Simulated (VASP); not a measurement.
# KAuF3 (Pm-3m) in VASP: notebook

The runs below take KAuF3 through single point, with PBEsol.

All numbers are computed with VASP 6.6.1; they aren't measurements. Logs are shortened: lines on timing, memory, paths and dates and some standing lists are left out, and cuts for length are marked.

## (1) The crystal as given

The structure is cubic, space group Pm-3m (No. 221). Conventional cell: a = 4.330 Å, b = 4.330 Å, c = 4.330 Å, α = 90.00°, β = 90.00°, γ = 90.00°. K (site symmetry m-3m) is surrounded by 12 F at 3.06 Å. Au (site symmetry m-3m) has 6 F at 2.16 Å as nearest neighbours. Around F (site symmetry 4/mmm) lie 2 Au at 2.16 Å.

The cell comes from a database or a generator and needn't be the stable form of this composition.

## (2) Single point, PBEsol

INCAR

```
SYSTEM = KAuF3
PREC = Accurate
ENCUT = 520
EDIFF = 1E-6
ISMEAR = -1
SIGMA = 0.1
LREAL = .FALSE.
LASPH = .TRUE.
NELM = 60
ALGO = Normal
ISIF = 2
LWAVE = .FALSE.
LCHARG = .TRUE.
GGA = PS
LELF = .TRUE.
LVHAR = .TRUE.
NBANDS = 28
```

KPOINTS

```
regular mesh
0
G
  5 5 5
  0 0 0
```

POSCAR

```
KAuF3
1.0
    4.3296405963      0.0000000000      0.0000000000
    0.0000000000      4.3296405963      0.0000000000
    0.0000000000      0.0000000000      4.3296405963
K Au F
1 1 3
Direct
    0.5000000000      0.5000000000      0.5000000000
    0.0000000000      0.0000000000      0.0000000000
    0.5000000000      0.0000000000      0.0000000000
    0.0000000000      0.0000000000      0.5000000000
    0.0000000000      0.5000000000      0.0000000000
```

Potentials or basis: VASP PAW PBE potentials, release 64 (K_sv, Au, F).

Started as:

```console
cat potpaw_PBE.64/K_sv/POTCAR potpaw_PBE.64/Au/POTCAR potpaw_PBE.64/F/POTCAR > POTCAR
mpirun -np 1 vasp_std > vasp.out
```

OUTCAR:

```text
SYSTEM = KAuF3
   PREC = Accurate
   ENCUT = 520
   EDIFF = 1E-6
   ISMEAR = -1
   LREAL = .FALSE.
   LASPH = .TRUE.
   NELM = 60
   ISIF = 2
   GGA = PS

 ion  position               nearest neighbor table
   1  0.500  0.500  0.500-
   2  0.000  0.000  0.000-   3 2.16   4 2.16   5 2.16   4 2.16   5 2.16   3 2.16
   3  0.500  0.000  0.000-   2 2.16   2 2.16
   4  0.000  0.000  0.500-   2 2.16   2 2.16
   5  0.000  0.500  0.000-   2 2.16   2 2.16

  LATTYP: Found a simple cubic cell.
 ALAT       =     4.3296405963

  Lattice vectors:

 A1 = (   4.3296405963,   0.0000000000,   0.0000000000)
 A2 = (   0.0000000000,   4.3296405963,   0.0000000000)
 A3 = (   0.0000000000,   0.0000000000,   4.3296405963)

Analysis of symmetry for initial positions (statically):
=====================================================================
 Subroutine PRICEL returns:
 Original cell was already a primitive cell.

 Routine SETGRP: Setting up the symmetry group for a
 simple cubic supercell.

 Subroutine GETGRP returns: Found 48 space group operations
 (whereof 48 operations were pure point group operations)
 out of a pool of 48 trial point group operations.

The static configuration has the point symmetry O_h .

Analysis of symmetry for dynamics (positions and initial velocities):
=====================================================================
 Subroutine PRICEL returns:
 Original cell was already a primitive cell.

 Routine SETGRP: Setting up the symmetry group for a
 simple cubic supercell.

 Subroutine GETGRP returns: Found 48 space group operations
 (whereof 48 operations were pure point group operations)
 out of a pool of 48 trial point group operations.

The dynamic configuration has the point symmetry O_h .

 Subroutine INISYM returns: Found 48 space group operations
 (whereof 48 operations are pure point group operations),
 and found     1 'primitive' translations

----------------------------------------------------------------------------------------

                                     Primitive cell

  volume of cell :      81.1625

  direct lattice vectors                    reciprocal lattice vectors
     4.329640596  0.000000000  0.000000000     0.230966053  0.000000000  0.000000000
     0.000000000  4.329640596  0.000000000     0.000000000  0.230966053  0.000000000
     0.000000000  0.000000000  4.329640596     0.000000000  0.000000000  0.230966053

  length of vectors
     4.329640596  4.329640596  4.329640596     0.230966053  0.230966053  0.230966053

  position of ions in fractional coordinates (direct lattice)
     0.500000000  0.500000000  0.500000000
     0.000000000  0.000000000  0.000000000
     0.500000000  0.000000000  0.000000000
     0.000000000  0.000000000  0.500000000
     0.000000000  0.500000000  0.000000000

  ion indices of the primitive-cell ions
   primitive index   ion index
                 1           1
                 2           2
                 3           3
                 4           4
                 5           5

----------------------------------------------------------------------------------------

 KPOINTS: regular mesh

Automatic generation of k-mesh.
 Grid dimensions read from file:
 generate k-points for:    5    5    5

 Generating k-lattice:

  Cartesian coordinates                     Fractional coordinates (reciprocal lattice)
     0.046193211  0.000000000  0.000000000     0.200000000  0.000000000  0.000000000
     0.000000000  0.046193211  0.000000000     0.000000000  0.200000000  0.000000000
     0.000000000  0.000000000  0.046193211     0.000000000  0.000000000  0.200000000

  Length of vectors
     0.046193211  0.046193211  0.046193211

  Shift w.r.t. Gamma in fractional coordinates (k-lattice)
     0.000000000  0.000000000  0.000000000

 Subroutine IBZKPT returns following result:
 ===========================================

 Found     10 irreducible k-points:

 Following reciprocal coordinates:
            Coordinates               Weight
  0.000000  0.000000  0.000000      1.000000
  0.200000  0.000000  0.000000      6.000000
  0.400000  0.000000  0.000000      6.000000
  0.200000  0.200000  0.000000     12.000000
  0.400000  0.200000  0.000000     24.000000
  0.400000  0.400000  0.000000     12.000000
  0.200000  0.200000  0.200000      8.000000
  0.400000  0.200000  0.200000     24.000000
  0.400000  0.400000  0.200000     24.000000
  0.400000  0.400000  0.400000      8.000000
   k-points           NKPTS =     10   k-points in BZ     NKDIM =     10   number of bands    NBANDS=     28
   number of dos      NEDOS =    301   number of ions     NIONS =      5
   total plane-waves  NPLWV =  32768
   dimension x,y,z NGX =    32 NGY =   32 NGZ =   32
   dimension x,y,z NGXF=    64 NGYF=   64 NGZF=   64
   ions per type =               1   1   3
   NGX,Y,Z   is equivalent  to a cutoff of  12.29, 12.29, 12.29 a.u.
   NGXF,Y,Z  is equivalent  to a cutoff of  24.57, 24.57, 24.57 a.u.
 SYSTEM =  KAuF3
   PREC   = accura    normal or accurate (medium, high low for compatibility)
   ISTART =      0    job   : 0-new  1-cont  2-samecut
   ICHARG =      2    charge: 1-file 2-atom 10-const
   ISPIN  =      1    spin polarized calculation?
   LNONCOLLINEAR =      F non collinear calculations
   LSORBIT =      F    spin-orbit coupling
   LASPH  =      T    aspherical Exc in radial PAW
   ENCUT  =  520.0 eV  38.22 Ry    6.18 a.u.   8.05  8.05  8.05*2*pi/ulx,y,z
   NELM   =     60;   NELMIN=  2; NELMDL= -5     # of ELM steps
   EDIFF  = 0.1E-05   stopping-criterion for ELM
   LREAL  =      F    real-space projection
   EDIFFG = 0.1E-04   stopping-criterion for IOM
   NSW    =      0    number of steps for IOM
   IBRION =     -1    ionic relax: 0-MD 1-quasi-New 2-CG
   NFREE  =      0    steps in history (QN), initial steepest desc. (CG)
   ISIF   =      2    stress and relaxation
   ISYM   =      2    0-nonsym 1-usesym 2-fastsym
   POTIM  = 0.5000    time-step for ionic-motion
   TEBEG  =    0.0;   TEEND  =   0.0 temperature during run
   PSTRESS=    0.0 pullay stress
   NELECT =      41.0000    total number of electrons
   NUPDOWN=      -1.0000    fix difference up-down
   EMIN   =  10.00;   EMAX   =-10.00  energy-range for DOS
   EFERMI =   0.00;   METHOD = LEGACY
   ISMEAR =    -1;   SIGMA  =   0.10  broadening in eV -4-tet -1-fermi 0-gaus
   EFERMI_NEDOS =   21; number of points for ismear=-14 and -15
   IALGO  =     38    algorithm
   IMIX   =      4    mixing-type and parameters
     AMIX     =   0.40;   BMIX     =  1.00
     AMIX_MAG =   1.60;   BMIX_MAG =  1.00
  volume/ion in A,a.u.               =      16.23       109.54
  Fermi-wavevector in a.u.,A,eV,Ry     =   1.303820  2.463862 23.129174  1.699946
  Thomas-Fermi vector in A             =   2.434797
   LORBIT       =      0    0 simple, 1 ext, 2 COOP (PROOUT), +10 PAW based schemes
   GGA     = PS    functional components
   LHFCALC =     F    Hartree Fock is set to
   AEXX    =    0.0000 exact exchange contribution
   IVDW    =     0    specifies the selected vdW correction
   LEPSILON=     F    determine dielectric tensor
   LRPA    =     F    only Hartree local field effects (RPA)
 non-spin polarized calculation
  energy-cutoff  :      520.00
  volume of cell :       81.16
 maximum number of plane-waves:      2203
   NGX = 17   NGY = 17   NGZ = 17

 number of electron      40.9999961 magnetization

 Free energy of the ion-electron system (eV)
  ---------------------------------------------------
  ext. energy  EPLUGINS =         0.00000000
  ---------------------------------------------------
  free energy    TOTEN  =       -18.87487514 eV

  energy without entropy =      -18.83951150  energy(sigma->0) =      -18.85719332

 E-fermi :   1.8603     XC(G=0):  -9.5280

 val. band max:        1.8081789807   @ k =   0.4000   0.2000   0.2000
 cond. band min:       2.5662529293   @ k =   0.0000   0.0000   0.0000
 fundamental gap:      0.7580739485
 Fermi energy:         1.8603263714

 k-point     1 :       0.0000    0.0000    0.0000
  band No.  band energies     occupation
      1     -27.5447      2.00000
      2     -21.4878      2.00000
      3     -21.1553      2.00000
      4     -21.1553      2.00000
      5     -11.0734      2.00000
      6     -11.0734      2.00000
[... 20 lines left out ...]
     27      10.4885      0.00000
     28      10.4885      0.00000

 k-point     2 :       0.2000    0.0000    0.0000
  band No.  band energies     occupation
      1     -27.5422      2.00000
      2     -21.4525      2.00000
      3     -21.1549      2.00000
      4     -21.1509      2.00000
      5     -11.0803      2.00000
      6     -11.0675      2.00000
[... 20 lines left out ...]
     27      10.2781      0.00000
     28      10.4712      0.00000

 k-point     3 :       0.4000    0.0000    0.0000
  band No.  band energies     occupation
      1     -27.5381      2.00000
      2     -21.4006      2.00000
      3     -21.1529      2.00000
      4     -21.1355      2.00000
      5     -11.0914      2.00000
      6     -11.0580      2.00000
[... 20 lines left out ...]
     27      10.2703      0.00000
     28      10.4429      0.00000

 k-point     4 :       0.2000    0.2000    0.0000
  band No.  band energies     occupation
      1     -27.5399      2.00000
      2     -21.4145      2.00000
      3     -21.1511      2.00000
      4     -21.1492      2.00000
      5     -11.0889      2.00000
      6     -11.0703      2.00000
[... 144 lines left out ...]
     27      10.3948      0.00000
     28      10.6508      0.00000

 k-point     9 :       0.4000    0.4000    0.2000
  band No.  band energies     occupation
      1     -27.5313      2.00000
      2     -21.2435      2.00000
      3     -21.1365      2.00000
      4     -21.1356      2.00000
      5     -11.1256      2.00000
      6     -11.1204      2.00000
[... 20 lines left out ...]
     27      10.6423      0.00000
     28      10.6575      0.00000

 k-point    10 :       0.4000    0.4000    0.4000
  band No.  band energies     occupation
      1     -27.5287      2.00000
      2     -21.1674      2.00000
      3     -21.1322      2.00000
      4     -21.1322      2.00000
      5     -11.1434      2.00000
      6     -11.1434      2.00000
[... 20 lines left out ...]
     27      10.7463      0.00000
     28      10.7463      0.00000

------------------------ aborting loop because EDIFF is reached ----------------------------------------

  FORCE on cell =-STRESS in cart. coord.  units (eV):
  Direction    XX          YY          ZZ          XY          YZ          ZX
  --------------------------------------------------------------------------------------
  -------------------------------------------------------------------------------------
  Total        1.7997525      1.7997525      1.7997525     -0.0000000     -0.0000000      0.0000000
  in kB       35.5277607     35.5277607     35.5277607     -0.0000000     -0.0000000      0.0000000
  external PRESSURE =      35.5277607 kB  Pullay stress =       0.0000000 kB

 VOLUME and BASIS-vectors are now :
 -----------------------------------------------------------------------------
  energy-cutoff  :      520.00
  volume of cell :       81.16
      direct lattice vectors                 reciprocal lattice vectors
     4.329640596  0.000000000  0.000000000     0.230966053  0.000000000  0.000000000
     0.000000000  4.329640596  0.000000000     0.000000000  0.230966053  0.000000000
     0.000000000  0.000000000  4.329640596     0.000000000  0.000000000  0.230966053

 POSITION                                       TOTAL-FORCE (eV/Angst)
 -----------------------------------------------------------------------------------
      2.16482      2.16482      2.16482         0.000000      0.000000      0.000000
      0.00000      0.00000      0.00000         0.000000      0.000000      0.000000
      2.16482      0.00000      0.00000         0.000000      0.000000      0.000000
      0.00000      0.00000      2.16482         0.000000      0.000000      0.000000
      0.00000      2.16482      0.00000         0.000000      0.000000      0.000000
 -----------------------------------------------------------------------------------
    total drift:                                0.000000      0.000000     -0.000000

  FREE ENERGIE OF THE ION-ELECTRON SYSTEM (eV)
  ---------------------------------------------------
  free  energy   TOTEN  =       -18.8748751426 eV

  energy  without entropy=      -18.8395115016  energy(sigma->0) =      -18.85719332
```

Run time: 8 s. Hardware: 1 thread of Intel Xeon 6975P-C (Granite Rapids), shared host; peak memory 0.18 GiB.

Results:

```
Free energy            : -18.8749 eV
Pressure               : 3.6 GPa
Band gap on the k mesh : none (metal or under the smearing width)
```

Caveat: the PAW data sets were made with another functional, which shifts forces and pressure a little; an odd number of electrons without spin polarisation forces a metal; a magnetic or distorted state may lie lower.

## (3) Single point, PBEsol

This run uses another cell than the first one, of 16.68 Å³/atom, 1.028 times its volume.

INCAR

```
SYSTEM = KAuF3
PREC = Accurate
ENCUT = 520
EDIFF = 1E-6
ISMEAR = -1
SIGMA = 0.1
LREAL = .False.
LASPH = .True.
NELM = 80
ALGO = Normal
ISIF = 2
LWAVE = .False.
LCHARG = .True.
GGA = PS
LELF = .True.
LVHAR = .True.
NBANDS = 28
```

KPOINTS

```
Automatic mesh
0
Gamma
  5 5 5
  0 0 0
```

Changes to POSCAR since step 2:

```diff
@@ -2,5 +2,5 @@
 1.0
-    4.3296405963      0.0000000000      0.0000000000
-    0.0000000000      4.3296405963      0.0000000000
-    0.0000000000      0.0000000000      4.3296405963
+    4.3693642886      0.0000000000      0.0000000000
+    0.0000000000      4.3693642886      0.0000000000
+    0.0000000000      0.0000000000      4.3693642886
 K Au F
```

Potentials or basis: VASP PAW PBE potentials, release 64 (K_sv, Au, F).

Started as:

```console
cat potpaw_PBE.64/K_sv/POTCAR potpaw_PBE.64/Au/POTCAR potpaw_PBE.64/F/POTCAR > POTCAR
mpirun -np 1 vasp_std > vasp.out
```

Wall time 8.1 s (1 thread of Intel Xeon 6975P-C (Granite Rapids), shared host); peak memory 0.19 GiB.

It converged, with:

```
Free energy            : -18.9130 eV
Pressure               : 1.3 GPa
Band gap on the k mesh : none (metal or under the smearing width)
```

Levels at points of the mesh, in eV from the Fermi level:
| k point | band 18 | band 19 | band 20 | band 21 | band 22 | band 23 | band 24 | band 25 |
| --- | --- | --- | --- | --- | --- | --- | --- | --- |
| (0.00, 0.00, 0.00) | -3.06 | -3.06 | -2.30 | -2.30 | 0.74 | 6.47 | 6.47 | 6.60 |

Caveat: the PAW data sets were made with another functional, which shifts forces and pressure a little; an odd number of electrons without spin polarisation forces a metal; a magnetic or distorted state may lie lower.

(Part 1 of 2 ends here.)
